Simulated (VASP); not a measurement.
# CsLiMoO4 (F-43m) in VASP: further runs

The runs below take CsLiMoO4 through band structure, optical spectrum, with PBEsol.

All numbers are computed with VASP 6.6.1; they aren't measurements. Logs are shortened: lines on timing, memory, paths and dates and some standing lists are left out, and cuts for length are marked.

## 1. Starting point

It takes space group F-43m (No. 216, cubic). The conventional cell has a = 8.403 Å, b = 8.403 Å, c = 8.403 Å, α = 90.00°, β = 90.00°, γ = 90.00°. Around Cs (site symmetry -43m) lie 12 O at 3.49 Å and 4 Li at 3.64 Å. Around Li (site symmetry -43m) lie 4 O at 1.87 Å. Mo (site symmetry -43m) is surrounded by 4 O at 1.77 Å. O (site symmetry 3m) is surrounded by 1 Mo at 1.77 Å and 1 Li at 1.87 Å.

The cell comes from a database or a generator and needn't be the stable form of this composition.

## 2. Band structure, PBEsol, spin-orbit coupling, no magnetisation

INCAR reads:

```
SYSTEM = CsLiMoO4
PREC = Accurate ; ENCUT = 520
EDIFF = 1E-7 ; ISMEAR = 0
SIGMA = 0.03 ; LREAL = .False.
LASPH = .True. ; NELM = 80
ALGO = Normal ; ISIF = 2
LWAVE = .False. ; LCHARG = .False.
MAGMOM = 0 0 0 0 0 0 0 0 0 0 0 0 0 0 0 0 0 0 0 0 0 ; LORBIT = 11
LSORBIT = .True. ; GGA_COMPAT = .False.
LMAXMIX = 4 ; GGA = PS
KPAR = 2
```

KPOINTS reads:

```
regular mesh
0
Gamma
  4 4 4
  0 0 0
```

POSCAR reads:

```
CsLiMoO4                                
1.0
    0.0000000000      4.2014808303      4.2014808303
    4.2014808303      0.0000000000      4.2014808303
    4.2014808303      4.2014808303      0.0000000000
  Cs              Li              Mo              O             
     1     1     1     4
Direct
     0.7500000000000000    0.7500000000000000    0.7500000000000000
     0.5000000000000000    0.5000000000000000    0.5000000000000000
     0.2500000000000000    0.2500000000000000    0.2500000000000000
     0.8860841868732271    0.3713052710422576    0.3713052710422576
     0.3713052710422576    0.3713052710422576    0.8860841868732271
     0.3713052710422576    0.8860841868732271    0.3713052710422576
     0.3713052710422576    0.3713052710422576    0.3713052710422576
```

KPOINTS_OPT reads:

```
explicit points
252
Reciprocal
 0.0000000000  0.0000000000  0.0000000000 1
 0.0357142857  0.0000000000  0.0357142857 1
 0.0714285714  0.0000000000  0.0714285714 1
 0.1071428571  0.0000000000  0.1071428571 1
 0.1428571429  0.0000000000  0.1428571429 1
 0.1785714286  0.0000000000  0.1785714286 1
[... 244 lines left out ...]
 0.5165276800  0.0330553600  0.5165276800 1
 0.4834723200 -0.0330553600  0.4834723200 1
```

Potentials or basis: VASP PAW PBE potentials, release 64 (Cs_sv, Li_sv, Mo_sv, O).

Started as:

```console
$ cat potpaw_PBE.64/Cs_sv/POTCAR potpaw_PBE.64/Li_sv/POTCAR potpaw_PBE.64/Mo_sv/POTCAR potpaw_PBE.64/O/POTCAR > POTCAR
$ mpirun -np 2 vasp_ncl > vasp.out
```

OUTCAR:

```text
SYSTEM = CsLiMoO4
   PREC = Accurate
   ENCUT = 520
   EDIFF = 1E-7
   ISMEAR = 0
   LREAL = .False.
   LASPH = .True.
   NELM = 80
   ISIF = 2
   LORBIT = 11
   LSORBIT = .True.
   GGA = PS

 ion  position               nearest neighbor table
   1  0.750  0.750  0.750-
   2  0.500  0.500  0.500-   7 1.87   5 1.87   6 1.87   4 1.87
   3  0.250  0.250  0.250-   4 1.77   5 1.77   6 1.77   7 1.77
   4  0.886  0.371  0.371-   3 1.77   2 1.87
   5  0.371  0.371  0.886-   3 1.77   2 1.87
   6  0.371  0.886  0.371-   3 1.77   2 1.87
   7  0.371  0.371  0.371-   3 1.77   2 1.87

  LATTYP: Found a face centered cubic cell.
 ALAT       =     8.4029616606

  Lattice vectors:

 A1 = (   0.0000000000,   4.2014808303,   4.2014808303)
 A2 = (   4.2014808303,   0.0000000000,   4.2014808303)
 A3 = (   4.2014808303,   4.2014808303,   0.0000000000)

Analysis of symmetry for initial positions (statically):
=====================================================================
 Subroutine PRICEL returns:
 Original cell was already a primitive cell.

 Routine SETGRP: Setting up the symmetry group for a
 face centered cubic supercell.

 Subroutine GETGRP returns: Found 24 space group operations
 (whereof 24 operations were pure point group operations)
 out of a pool of 48 trial point group operations.

The static configuration has the point symmetry T_d .

Analysis of symmetry for dynamics (positions and initial velocities):
=====================================================================
 Subroutine PRICEL returns:
 Original cell was already a primitive cell.

 Routine SETGRP: Setting up the symmetry group for a
 face centered cubic supercell.

 Subroutine GETGRP returns: Found 24 space group operations
 (whereof 24 operations were pure point group operations)
 out of a pool of 48 trial point group operations.

The dynamic configuration has the point symmetry T_d .

Analysis of structural, dynamic, and magnetic symmetry:
=====================================================================
 Subroutine PRICEL returns:
 Original cell was already a primitive cell.

 Routine SETGRP: Setting up the symmetry group for a
 face centered cubic supercell.

[... 807 lines left out ...]
     4.201480830  0.000000000  4.201480830     0.119005660 -0.119005660  0.119005660
     4.201480830  4.201480830  0.000000000     0.119005660  0.119005660 -0.119005660

 POSITION                                       TOTAL-FORCE (eV/Angst)
 -----------------------------------------------------------------------------------
      6.30222      6.30222      6.30222        -0.000000     -0.000000     -0.000000
      4.20148      4.20148      4.20148        -0.000000     -0.000000     -0.000000
      2.10074      2.10074      2.10074        -0.000000     -0.000000     -0.000000
      3.12006      5.28290      5.28290         0.001672     -0.001672     -0.001672
      5.28290      5.28290      3.12006        -0.001672     -0.001672      0.001672
      5.28290      3.12006      5.28290        -0.001672      0.001672     -0.001672
      3.12006      3.12006      3.12006         0.001672      0.001672      0.001672
 -----------------------------------------------------------------------------------
    total drift:                                0.000000      0.000000      0.000000

  FREE ENERGIE OF THE ION-ELECTRON SYSTEM (eV)
  ---------------------------------------------------
  free  energy   TOTEN  =       -51.0553759422 eV

  energy  without entropy=      -51.0553759422  energy(sigma->0) =      -51.05537594

 Spin-Orbit-Coupling matrix elements

 Ion:    1  E_soc:     -0.3244229
 l=   1
     0.0000000    -0.0540599    -0.0540599
    -0.0540599     0.0000000    -0.0540599
    -0.0540599    -0.0540599     0.0000000
 l=   2
     0.0000000    -0.0000029     0.0000000    -0.0000029    -0.0000077
    -0.0000029     0.0000000    -0.0000058    -0.0000029    -0.0000019
     0.0000000    -0.0000058     0.0000000    -0.0000058     0.0000000
    -0.0000029    -0.0000029    -0.0000058     0.0000000    -0.0000019
    -0.0000077    -0.0000019     0.0000000    -0.0000019     0.0000000
 l=   3
     0.0000000     0.0000000     0.0000000     0.0000000     0.0000000     0.0000000     0.0000000
     0.0000000     0.0000000     0.0000000     0.0000000     0.0000000     0.0000000     0.0000000
     0.0000000     0.0000000     0.0000000     0.0000000     0.0000000     0.0000000     0.0000000
     0.0000000     0.0000000     0.0000000     0.0000000     0.0000000     0.0000000     0.0000000
[... 109 lines left out ...]
 l=   2
     0.0000000     0.0000000     0.0000000     0.0000000     0.0000000
     0.0000000     0.0000000     0.0000000     0.0000000     0.0000000
     0.0000000     0.0000000     0.0000000     0.0000000     0.0000000
     0.0000000     0.0000000     0.0000000     0.0000000     0.0000000
     0.0000000     0.0000000     0.0000000     0.0000000     0.0000000
 l=   3
     0.0000000     0.0000000     0.0000000     0.0000000     0.0000000     0.0000000     0.0000000
     0.0000000     0.0000000     0.0000000     0.0000000     0.0000000     0.0000000     0.0000000
     0.0000000     0.0000000     0.0000000     0.0000000     0.0000000     0.0000000     0.0000000
     0.0000000     0.0000000     0.0000000     0.0000000     0.0000000     0.0000000     0.0000000
     0.0000000     0.0000000     0.0000000     0.0000000     0.0000000     0.0000000     0.0000000
     0.0000000     0.0000000     0.0000000     0.0000000     0.0000000     0.0000000     0.0000000
     0.0000000     0.0000000     0.0000000     0.0000000     0.0000000     0.0000000     0.0000000

 total charge

# of ion       s       p       d       tot
------------------------------------------
    1        1.840   4.697   0.018   6.556
    2        2.031   0.078   0.000   2.109
    3        2.481   6.395   4.135  13.011
    4        1.576   3.434   0.000   5.010
    5        1.576   3.434   0.000   5.010
    6        1.576   3.434   0.000   5.010
    7        1.576   3.434   0.000   5.010
--------------------------------------------------
tot         12.655  24.908   4.153  41.716

 magnetization (x)

# of ion       s       p       d       tot
------------------------------------------
    1       -0.000   0.000   0.000   0.000
    2       -0.000   0.000   0.000   0.000
    3        0.000   0.000  -0.000  -0.000
    4       -0.000  -0.000   0.000  -0.000
    5       -0.000   0.000   0.000   0.000
    6        0.000  -0.000   0.000   0.000
    7       -0.000  -0.000   0.000  -0.000
--------------------------------------------------
tot         -0.000  -0.000  -0.000  -0.000

 magnetization (y)

# of ion       s       p       d       tot
------------------------------------------
    1        0.000   0.000   0.000   0.000
    2        0.000   0.000   0.000   0.000
    3        0.000   0.000  -0.000  -0.000
    4       -0.000  -0.000   0.000  -0.000
    5       -0.000  -0.000   0.000  -0.000
    6        0.000  -0.000   0.000  -0.000
    7       -0.000  -0.000   0.000  -0.000
--------------------------------------------------
tot         -0.000  -0.000  -0.000  -0.000

 magnetization (z)

# of ion       s       p       d       tot
------------------------------------------
    1        0.000  -0.000   0.000  -0.000
    2        0.000   0.000   0.000   0.000
    3       -0.000   0.000  -0.000  -0.000
    4       -0.000  -0.000   0.000  -0.000
    5        0.000  -0.000   0.000  -0.000
    6        0.000  -0.000   0.000  -0.000
    7        0.000  -0.000   0.000  -0.000
--------------------------------------------------
tot         -0.000  -0.000  -0.000  -0.000
```

OSZICAR:

```text
N       E                     dE             d eps       ncg     rms          rms(c)
DAV:   1     0.467274582867E+03    0.46727E+03   -0.26313E+04  1312   0.156E+03
DAV:   2    -0.241058675792E+02   -0.49138E+03   -0.48052E+03  1600   0.395E+02
DAV:   3    -0.618258587422E+02   -0.37720E+02   -0.37583E+02  1428   0.112E+02
DAV:   4    -0.635842273087E+02   -0.17584E+01   -0.17557E+01  2152   0.203E+01
DAV:   5    -0.636642829686E+02   -0.80056E-01   -0.80039E-01  1684   0.293E+00    0.671E+01
DAV:   6    -0.527548765995E+02    0.10909E+02   -0.76988E+01  1332   0.617E+01    0.128E+01
DAV:   7    -0.515584200556E+02    0.11965E+01   -0.23142E+01  1336   0.326E+01    0.190E+01
DAV:   8    -0.510573877589E+02    0.50103E+00   -0.17198E+00  1316   0.927E+00    0.451E+00
DAV:   9    -0.510421020067E+02    0.15286E-01   -0.28559E-01  1600   0.299E+00    0.123E+00
DAV:  10    -0.510470013999E+02   -0.48994E-02   -0.43812E-02  1356   0.153E+00    0.481E-01
[... 259 further cycles ...]
DAV:   1     0.900408662521E+04   -0.27860E+04      264
DAV:   2     0.809798979385E+04   -0.90610E+03      304
DAV:   3     0.802101717245E+04   -0.76973E+02      300
DAV:   4     0.801706812711E+04   -0.39490E+01      432
DAV:   5     0.801692765073E+04   -0.14048E+00      344
DAV:   6     0.801692301481E+04   -0.46359E-02      344
DAV:   7     0.801692279813E+04   -0.21668E-03      376
DAV:   8     0.801692279527E+04   -0.28616E-05      344
DAV:   9     0.801692279513E+04   -0.13255E-06      280
DAV:  10     0.801692279513E+04   -0.15452E-08      192
```

stdout:

```text
POSCAR found type information on POSCAR CsLiMoO
 POSCAR found :  4 types and       7 ions
 scaLAPACK will be used
 -----------------------------------------------------------------------------
|                                                                             |
|                                                                             |
|     You enforced a specific xc type in the INCAR file but a different       |
|     I HOPE YOU KNOW WHAT YOU ARE DOING!                                     |
|                                                                             |
 -----------------------------------------------------------------------------

 LDA part: xc-table for (Slater+PW92), standard interpolation
 POSCAR, INCAR and KPOINTS ok, starting setup
 FFT: planning ... GRIDC
 FFT: planning ... GRID_SOFT
 FFT: planning ... GRID
 WAVECAR not read
 entering main loop
 Start KPOINTS_OPT (optional k-point list driver)
k-point batch [1-10\252]
k-point batch [11-20\252]
k-point batch [21-30\252]
k-point batch [31-40\252]
k-point batch [41-50\252]
k-point batch [51-60\252]
[... 18 lines left out ...]
k-point batch [241-250\252]
k-point batch [251-252\252]
```

Wall time 34 min (2 MPI ranks of Intel Xeon Platinum 8488C (Sapphire Rapids), shared host); peak memory 0.86 GiB.

What came out:

```
Free energy                                           : -51.0554 eV
Valence electrons inside the program's atomic spheres : Cs 6.56; Li 2.11; Mo 13.01; O 5.01
```

Forces on the atoms (eV/Å):
```
Cs   0.000  0.000  0.000
Li   0.000  0.000  0.000
Mo   0.000  0.000  0.000
O    0.002 -0.002 -0.002
O   -0.002 -0.002  0.002
O   -0.002  0.002 -0.002
O    0.002  0.002  0.002
```

Caveat: the PAW data sets were made with another functional, which shifts forces and pressure a little.

(Continued in part 2 of 2.)
